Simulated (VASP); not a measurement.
Cu3Pd: equation of state with r2SCAN

Cu3Pd:

```
CELL_PARAMETERS angstrom
3.67748 0.00000 0.00000
0.00000 3.67748 0.00000
0.00000 0.00000 3.67748
ATOMIC_POSITIONS crystal
Pd 0.00000 0.00000 0.00000
Cu 0.50000 0.50000 0.00000
Cu 0.50000 0.00000 0.50000
Cu 0.00000 0.50000 0.50000
```

* Program: VASP 6.6.1
* Task: equation of state
* Functional: r2SCAN
* Potentials or basis: VASP PAW PBE potentials, release 64 (Pd, Cu)
* Cutoff: 520 eV
* k mesh: 6 × 6 × 6
* Occupations: fermi-dirac, width 0.05 eV
* Spin: no spin polarisation

The equilibrium volume is 12.44 Å³/atom, the bulk modulus is 165 GPa and the pressure derivative of the bulk modulus is 5.1 (rough: it moves with the points fitted).

Energy against volume, from the lowest point:
```tsv
volume (Å³/atom)	energy (meV/atom)
11.936	11.54
12.185	2.87
12.433	0.00
12.682	2.26
12.931	9.08
```


Caveat: the PAW data sets were made with another functional, which shifts forces and pressure a little.

The r2SCAN equation of state behind this (4 atoms in its input) took 3.1 min (wall time) on 2 MPI ranks of Intel Xeon Platinum 8488C (Sapphire Rapids). The command was `mpirun -np 2 vasp_std > vasp.out`. The host was shared with other jobs, which can slow a run.
